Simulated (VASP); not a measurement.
# VCr3 (Fm-3m) in VASP: a series of runs, part 3 of 3

VASP 6.6.1.

### Step 6. Single point, PBEsol, collinear spin, ferrimagnetic start

This run uses another cell than the first one, of 13.14 Å³/atom, 1.167 times its volume.

Input file INCAR:

```
SYSTEM = VCr3
ALGO = Normal
EDIFF = 1E-7
ENCUT = 520
GGA = PS
ISIF = 2
ISMEAR = -1
ISPIN = 2
LASPH = .TRUE.
LCHARG = .TRUE.
LELF = .TRUE.
LMAXMIX = 4
LORBIT = 11
LREAL = .FALSE.
LVHAR = .TRUE.
LWAVE = .FALSE.
MAGMOM = 2 -3.9 3.9 -3.9
NBANDS = 36
NELM = 150
PREC = Accurate
SIGMA = 0.1
```

Input file KPOINTS:

```
k-points
0
G
  7 7 7
  0 0 0
```

Input file POSCAR:

```
VCr3
1.0
    0.0000000000      2.9728482631      2.9728482631
    2.9728482631      0.0000000000      2.9728482631
    2.9728482631      2.9728482631      0.0000000000
V Cr
1 3
Direct
    0.5000000000      0.5000000000      0.5000000000
    0.7500000000      0.7500000000      0.7500000000
    0.2500000000      0.2500000000      0.2500000000
    0.0000000000      0.0000000000      0.0000000000
```

Potentials or basis: VASP PAW PBE potentials, release 64 (V_sv, Cr_pv).

On the command line:

```sh
$ cat potpaw_PBE.64/V_sv/POTCAR potpaw_PBE.64/Cr_pv/POTCAR > POTCAR
$ mpirun -np 1 vasp_std > vasp.out
```

Wall time 4.7 min (1 thread of Oxide Virtual Turin-like, shared host); peak memory 0.2 GiB.

The run converged. Its results:

- Free energy: -40.0680 eV
- Pressure: -25.6 GPa
- Net moment: 0.09 μB per cell
- Site moments: V -0.25; Cr +0.41, -0.47 μB
- Valence electrons inside the program's atomic spheres: V 11.58; Cr 10.85, 10.82

Levels at points of the mesh, in eV from the Fermi level:
Spin up:
| k point | band 22 | band 23 | band 24 | band 25 | band 26 | band 27 | band 28 | band 29 |
| --- | --- | --- | --- | --- | --- | --- | --- | --- |
| (0.00, 0.00, 0.00) | -1.58 | -0.39 | -0.39 | -0.39 | 1.33 | 1.33 | 1.41 | 1.41 |
Spin down:
| k point | band 23 | band 24 | band 25 | band 26 | band 27 | band 28 |
| --- | --- | --- | --- | --- | --- | --- |
| (0.00, 0.00, 0.00) | -0.30 | -0.30 | -0.30 | 1.21 | 1.21 | 1.77 |

Caveat: the PAW data sets were made with another functional, which shifts forces and pressure a little.
